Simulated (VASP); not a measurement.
# Which magnetic order does Al2CoO4 take?

Is Al2CoO4 a ferromagnet or an antiferromagnet at this level? The start is a computed cell from the Materials Project.

Main program and level: VASP 6.6.1; PBE, DFT+U (Co d 3.5 eV), spin-polarised, from parallel moments; plane waves and PAW (Al, Co, O), in the first sound run; inputs show where later runs differ.

This is a report of a sequence of runs, with most program output left out.

**1. The structure**

The structure is cubic, space group Fd-3m (No. 227). Conventional cell: a = 8.080 Å, b = 8.080 Å, c = 8.080 Å, α = 90.00°, β = 90.00°, γ = 90.00°. Nearest to Al lie 6 O at 1.91 Å. Nearest to Co lie 4 O at 1.95 Å. Nearest to O lie 3 Al at 1.91 Å and 1 Co at 1.95 Å. Farther neighbours and most contacts between anions are not listed.

As a file:

```cif
data_structure
_symmetry_space_group_name_H-M 'P 1'
_symmetry_Int_Tables_number 1
_cell_length_a 5.7137
_cell_length_b 5.7137
_cell_length_c 5.7137
_cell_angle_alpha 60.000
_cell_angle_beta 60.000
_cell_angle_gamma 60.000
_cell_volume 131.90
loop_
_atom_site_label
_atom_site_type_symbol
_atom_site_fract_x
_atom_site_fract_y
_atom_site_fract_z
_atom_site_occupancy
Al1 Al 0.62500 0.12500 0.62500 1
Al2 Al 0.12500 0.62500 0.62500 1
Al3 Al 0.62500 0.62500 0.12500 1
Al4 Al 0.62500 0.62500 0.62500 1
Co5 Co 0.00000 0.00000 0.00000 1
Co6 Co 0.25000 0.25000 0.25000 1
O7 O 0.38947 0.83158 0.38947 1
O8 O 0.86053 0.86053 0.86053 1
O9 O 0.38947 0.38947 0.83158 1
O10 O 0.83158 0.38947 0.38947 1
O11 O 0.41842 0.86053 0.86053 1
O12 O 0.86053 0.86053 0.41842 1
O13 O 0.38947 0.38947 0.38947 1
O14 O 0.86053 0.41842 0.86053 1
```

**2. Magnetic order, start order ferro**

Each run starts from other signs of the moments at the same geometry and cutoff; gentle mixing helps it keep them. Any wave vector in a name is a fraction of the reciprocal vectors of the first cell as typed.

INCAR

```
SYSTEM = Al2CoO4
PREC = Normal
ENCUT = 480
EDIFF = 1E-06
NELM = 150
ISMEAR = -1
SIGMA = 0.02
LREAL = .FALSE.
ALGO = Normal
GGA = PE
NBANDS = 51
ISPIN = 2
MAGMOM = 0 0 0 0 3 3 0 0 0 0 0 0 0 0
LDAU = .TRUE.
LDAUTYPE = 2
LDAUL = -1 2 -1
LDAUU = 0 3.5 0
LDAUJ = 0 0 0
LDAUPRINT = 1
LASPH = .TRUE.
LMAXMIX = 4
LORBIT = 11
LWAVE = .FALSE.
LCHARG = .TRUE.
KPAR = 4
AMIX = 0.2
BMIX = 1E-04
AMIX_MAG = 0.8
BMIX_MAG = 1E-04
```

POSCAR

```
Al2CoO4
1.0
    0.0000000000      4.0402036295      4.0402036295
    4.0402036295      0.0000000000      4.0402036295
    4.0402036295      4.0402036295      0.0000000000
Al Co O
4 2 8
Direct
    0.6250000000      0.1250000000      0.6250000000
    0.1250000000      0.6250000000      0.6250000000
    0.6250000000      0.6250000000      0.1250000000
    0.6250000000      0.6250000000      0.6250000000
    0.0000000000      0.0000000000      0.0000000000
    0.2500000000      0.2500000000      0.2500000000
    0.3894718400      0.8315844900      0.3894718400
    0.8605281600      0.8605281600      0.8605281600
    0.3894718400      0.3894718400      0.8315844900
    0.8315844900      0.3894718400      0.3894718400
    0.4184155100      0.8605281600      0.8605281600
    0.8605281600      0.8605281600      0.4184155100
    0.3894718400      0.3894718400      0.3894718400
    0.8605281600      0.4184155100      0.8605281600
```

KPOINTS

```
Automatic mesh
0
Gamma
6 6 6
0 0 0
```

The projector-augmented-wave data sets are Al, Co and O (PBE family, release 64).

Run with:

```bash
$ mpirun -np 4 vasp_std
```

Run time: 59 s. Hardware: 4 MPI ranks of AMD EPYC 7R43, shared host; peak memory 1.1 GiB.

The magnetic state follows from one typed start and may not be the lowest. The gap is read on the k-mesh alone, so it is an upper bound where the band edges lie off the mesh.

This step gave:

- electronic cycles: 18
- electrons: 78
- free energy (TOTEN): -99.8314 eV
- Fermi energy: 6.602 eV
- moment of the cell, from the last line of the log: 6 μB
- metallic: no
- gap on the k-mesh: 3.341 eV
- least direct gap on the k-mesh: 3.445 eV

Spin moment in the PAW sphere by atom:

```tsv
atom	spin moment in the PAW sphere (μB)
Al1	0.00
Al2	0.00
Al3	0.00
Al4	0.00
Co5	2.71
Co6	2.71
O7	0.04
O8	0.04
O9	0.04
O10	0.04
O11	0.04
O12	0.04
O13	0.04
O14	0.04
```

Force by atom:

```tsv
atom	x (eV/Å)	y (eV/Å)	z (eV/Å)	size
Al1	0.000	0.000	0.000	0.000
Al2	0.000	0.000	0.000	0.000
Al3	0.000	0.000	0.000	0.000
Al4	0.000	0.000	0.000	0.000
Co5	0.000	0.000	0.000	0.000
Co6	0.000	0.000	0.000	0.000
O7	0.114	-0.114	0.114	0.198
O8	0.114	0.114	0.114	0.198
O9	0.114	0.114	-0.114	0.198
O10	-0.114	0.114	0.114	0.198
O11	0.114	-0.114	-0.114	0.198
O12	-0.114	-0.114	0.114	0.198
O13	-0.114	-0.114	-0.114	0.198
O14	-0.114	0.114	-0.114	0.198
```

Spin density in the ac plane at fractional y = 0.389, with atoms of O within 0.2 Å of it.

Values in units of 1e-1 e/Å³, 16 rows by 16 columns, each cell a mean:
```
0.0 0.0 0.0 0.0 0.1 0.2 0.1 0.0 0.0 0.0 0.0 0.0 0.2 0.4 0.3 0.0
0.0 0.0 0.0 0.0 0.2 0.7 0.8 0.2 0.0 0.0 0.0 0.0 0.2 0.7 0.8 0.3
0.1 0.0 0.0 0.0 0.1 0.4 0.7 0.4 0.1 0.0 0.0 0.0 0.1 0.4 0.7 0.4
0.1 0.0 0.0 0.0 0.0 0.1 0.4 0.4 0.1 0.0 0.0 0.0 0.0 0.1 0.2 0.2
0.0 0.0 0.0 0.0 0.0 0.0 0.1 0.2 0.1 0.0 0.0 0.0 0.0 0.0 0.0 0.0
0.0 0.0 0.0 0.0 0.0 0.0 0.0 0.1 0.1 0.0 0.0 0.0 0.0 0.0 0.0 0.0
0.0 0.0 0.0 0.0 0.0 0.0 0.0 0.0 0.0 0.0 0.0 0.0 0.0 0.0 0.0 0.0
0.0 0.0 0.0 0.0 0.1 0.1 0.1 0.1 0.0 0.0 0.1 0.1 0.1 0.1 0.0 0.0
0.0 0.0 0.0 0.0 0.1 0.4 0.4 0.3 0.1 0.0 0.1 0.2 0.4 0.4 0.2 0.0
0.0 0.0 0.0 0.0 0.1 0.7 0.8 0.4 0.1 0.0 0.0 0.1 0.4 0.7 0.8 0.1
0.1 0.5 0.5 0.6 0.3 0.2 0.7 0.4 0.1 0.0 0.0 0.0 0.1 0.4 0.7 0.2
0.1 1.5 4.5 5.3 2.4 0.3 0.1 0.1 0.1 0.0 0.0 0.0 0.0 0.1 0.2 0.1
0.0 0.6 4.0 9.0 5.3 0.6 0.0 0.0 0.0 0.0 0.0 0.0 0.0 0.0 0.0 0.0
0.0 0.0 0.6 4.0 4.5 0.5 0.0 0.0 0.0 0.0 0.0 0.0 0.0 0.0 0.0 0.0
0.0 0.0 0.0 0.6 1.5 0.5 0.0 0.0 0.0 0.0 0.0 0.0 0.0 0.0 0.0 0.0
0.0 0.0 0.0 0.0 0.1 0.1 0.0 0.0 0.0 0.0 0.0 0.0 0.1 0.1 0.0 0.0
```
Columns run along a (5.7 Å), rows up along c (5.7 Å). Atoms in or near the plane, at fractional coordinates: O at (0.39, 0.83), O at (0.83, 0.39), O at (0.39, 0.39), O at (0.86, 0.86).

Valence density in the ac plane at fractional y = 0.389, with atoms of O within 0.2 Å of it. It is the smooth field of the valence electrons, not physical close to the nuclei.

Ten even steps from '_' (0.1 e/Å³) to '@' (7.3 e/Å³), each cell a mean:
```
________..::..__________::++--..
________::**##--________--##%%--
..______..**@@**..______..==##++
..________::**++::________..--::
____________..::..______________
________________________________
________________________________
________..::..________..::..____
________::****::______::++**--__
________..**@@**..____..**@@##..
__________::****::______::****::
____....____..::..________..::..
____..::..______________________
______....______________________
________________________________
________________________....____
```
Columns run along a (5.7 Å), rows up along c (5.7 Å). Atoms in or near the plane, at fractional coordinates: O at (0.39, 0.83), O at (0.83, 0.39), O at (0.39, 0.39), O at (0.86, 0.86).

The largest moment at the end is 2.71 μB, and the moments of the cell sum to 6.00 μB.

**3. Magnetic order, start order antiferro**

This step: PBE, DFT+U (Co d 3.5 eV), spin-polarised, from moments of both signs; plane waves and PAW (Al, Co, O) (VASP 6.6.1).

INCAR, as its differences from that of step 2:

```diff
@@ -12,3 +12,3 @@
 ISPIN = 2
-MAGMOM = 0 0 0 0 3 3 0 0 0 0 0 0 0 0
+MAGMOM = 0 0 0 0 3 -3 0 0 0 0 0 0 0 0
 LDAU = .TRUE.
```

POSCAR is that of step 2.

KPOINTS is that of step 2.

Run with:

```bash
$ mpirun -np 4 vasp_std
```

Wall time 57 s (4 MPI ranks); peak memory 1.1 GiB; 3.7 min of CPU time.

Numbers from this step:

```
free energy (TOTEN)            : -99.8517 eV
Fermi energy                   : 6.501 eV
gap on the k-mesh              : 3.520 eV
least direct gap on the k-mesh : 3.589 eV
```

Spin moment in the PAW sphere by atom:

```tsv
atom	spin moment in the PAW sphere (μB)
Al1	0.00
Al2	0.00
Al3	0.00
Al4	0.00
Co5	2.70
Co6	-2.70
O7	-0.04
O8	0.04
O9	-0.04
O10	-0.04
O11	0.04
O12	0.04
O13	-0.04
O14	0.04
```

Force by atom:

```tsv
atom	x (eV/Å)	y (eV/Å)	z (eV/Å)	size
Al1	0.000	0.000	0.000	0.000
Al2	0.000	0.000	0.000	0.000
Al3	0.000	0.000	0.000	0.000
Al4	0.000	0.000	0.000	0.000
Co5	0.000	0.000	0.000	0.000
Co6	0.000	0.000	0.000	0.000
O7	0.115	-0.115	0.115	0.199
O8	0.115	0.115	0.115	0.199
O9	0.115	0.115	-0.115	0.199
O10	-0.115	0.115	0.115	0.199
O11	0.115	-0.115	-0.115	0.199
O12	-0.115	-0.115	0.115	0.199
O13	-0.115	-0.115	-0.115	0.199
O14	-0.115	0.115	-0.115	0.199
```

Spin density in the ac plane at fractional y = 0.389, with atoms of O within 0.2 Å of it.

Ten even steps from '_' (-9.00 × 1e-1 e/Å³) to '@' (0.79 × 1e-1 e/Å³), each cell a mean:
```
@@@@@@@@@@%%@@@@@@@@@@@@@@@@@@@@
@@@@@@@@@@%%%%%%@@@@@@@@@@@@@@@@
@@@@@@@@@@%%%%%%@@@@@@@@@@@@@@@@
@@@@@@@@@@@@%%%%@@@@@@@@@@@@@@@@
@@@@@@@@@@@@@@%%@@@@@@@@@@@@@@@@
@@@@@@@@@@@@@@@@@@@@@@@@@@@@@@@@
@@@@@@@@@@@@@@@@@@@@@@@@@@@@@@@@
@@@@@@@@@@@@@@@@@@@@@@@@@@@@@@@@
@@@@@@@@@@%%%%%%@@@@@@%%%%%%%%@@
@@@@@@@@@@%%%%%%@@@@@@@@%%%%%%@@
@@%%%%%%%%%%%%%%@@@@@@@@@@%%%%%%
@@##==--**%%@@@@@@@@@@@@@@@@@@@@
@@%%++__--%%@@@@@@@@@@@@@@@@@@@@
@@@@%%++==%%@@@@@@@@@@@@@@@@@@@@
@@@@@@%%##%%@@@@@@@@@@@@@@@@@@@@
@@@@@@@@@@@@@@@@@@@@@@@@@@@@@@@@
```
Columns run along a (5.7 Å), rows up along c (5.7 Å). Atoms in or near the plane, at fractional coordinates: O at (0.39, 0.83), O at (0.83, 0.39), O at (0.39, 0.39), O at (0.86, 0.86).

Valence density in the ac plane at fractional y = 0.389, with atoms of O within 0.2 Å of it. It is the smooth field of the valence electrons, not physical close to the nuclei.

Values in e/Å³, 16 rows by 16 columns, each cell a mean:
```
0.2 0.1 0.1 0.4 1.2 2.1 1.5 0.6 0.2 0.1 0.2 0.6 2.2 3.8 2.7 0.8
0.6 0.2 0.2 0.4 1.7 4.8 5.1 2.3 0.6 0.2 0.2 0.5 2.3 5.7 6.1 2.7
1.0 0.3 0.2 0.3 1.2 4.5 7.2 4.9 1.5 0.4 0.2 0.3 1.1 3.7 5.7 3.8
1.0 0.4 0.2 0.2 0.5 1.9 4.5 4.4 1.9 0.5 0.2 0.2 0.4 1.1 2.3 2.2
0.5 0.3 0.2 0.1 0.2 0.5 1.2 1.7 1.2 0.5 0.2 0.1 0.2 0.3 0.5 0.6
0.2 0.1 0.1 0.2 0.2 0.3 0.3 0.4 0.4 0.3 0.2 0.2 0.2 0.2 0.2 0.2
0.1 0.1 0.1 0.3 0.5 0.5 0.4 0.3 0.2 0.2 0.3 0.5 0.5 0.4 0.2 0.1
0.1 0.1 0.1 0.4 1.1 2.0 1.4 0.6 0.2 0.2 0.4 1.2 1.9 1.5 0.6 0.2
0.2 0.1 0.2 0.4 1.7 4.6 4.8 2.2 0.6 0.3 0.4 1.7 4.4 4.9 2.3 0.6
0.4 0.2 0.2 0.4 1.3 4.8 7.3 4.8 1.4 0.4 0.3 1.2 4.5 7.2 5.1 1.5
0.6 0.4 0.6 0.5 0.6 2.0 4.8 4.6 2.0 0.5 0.3 0.5 1.9 4.5 4.8 2.1
0.6 0.5 1.1 1.2 0.7 0.6 1.3 1.7 1.1 0.5 0.2 0.2 0.5 1.2 1.7 1.2
0.3 0.4 1.1 1.6 1.2 0.5 0.4 0.4 0.4 0.3 0.2 0.1 0.2 0.3 0.4 0.4
0.1 0.2 0.6 1.1 1.1 0.6 0.2 0.2 0.1 0.1 0.1 0.2 0.2 0.2 0.2 0.1
0.1 0.1 0.2 0.4 0.5 0.4 0.2 0.1 0.1 0.1 0.1 0.3 0.4 0.3 0.2 0.1
0.1 0.1 0.1 0.3 0.6 0.6 0.4 0.2 0.1 0.1 0.2 0.5 1.0 1.0 0.6 0.2
```
Columns run along a (5.7 Å), rows up along c (5.7 Å). Atoms in or near the plane, at fractional coordinates: O at (0.39, 0.83), O at (0.83, 0.39), O at (0.39, 0.39), O at (0.86, 0.86).

The largest moment at the end is 2.70 μB, and the moments of the cell sum to 0.00 μB.

**4. Summary**

This step: collinear magnetic orders, PBE, DFT+U (Co d 3.5 eV); plane waves and PAW (VASP 6.6.1).

This step runs nothing: it gathers the runs above.

This step gave:

- mean moment in the lowest run: 2.701 μB

Orders, by row:

```tsv
order	signs	energy above the lowest (meV/magnetic atom)	total moment (μB)	mean moment on carriers (μB)	gap on the mesh (eV)	signs at the end, of the atoms given a moment
ferro	++	10.12	6	2.705	3.341	++
antiferro	+-	0	0	2.701	3.52	+-
```

**5. Outcome**

```
lowest order                  : antiferro
mean moment in the lowest run : 2.70 μB
```

**Reading.** The lowest run started as antiferro and holds 2.70 μB on average over the atoms that were given a moment; the next state, from ferro, lies 10.1 meV a magnetic atom higher. It ends with the signs +- and a net moment of 0.00 μB a cell: opposed moments that cancel. The cell was not relaxed for each state; their pressures run from 7.4 to 7.5 GPa, which can move the order. Only these collinear orders were tried, and their comparison leaves spin-orbit coupling out.

[Lines on the potential files, build, host, timing and source positions are cut from VASP's logs without a mark.]

[Logs are printed without paths, hosts, clocks, repeated set-up lines and the standing remarks that a program may print on its own settings, such as how far it seeks lower states.]

[Hosts, paths, dates, database ids (printed as entryN), source tags and the programs' standing remarks are cut or masked in the printed files.]

[Runs that stopped without an error message from VASP are left out.]

[In band tables of VASP the shares of atoms and orbitals are scaled to a sum of 1 inside the atoms' spheres.]
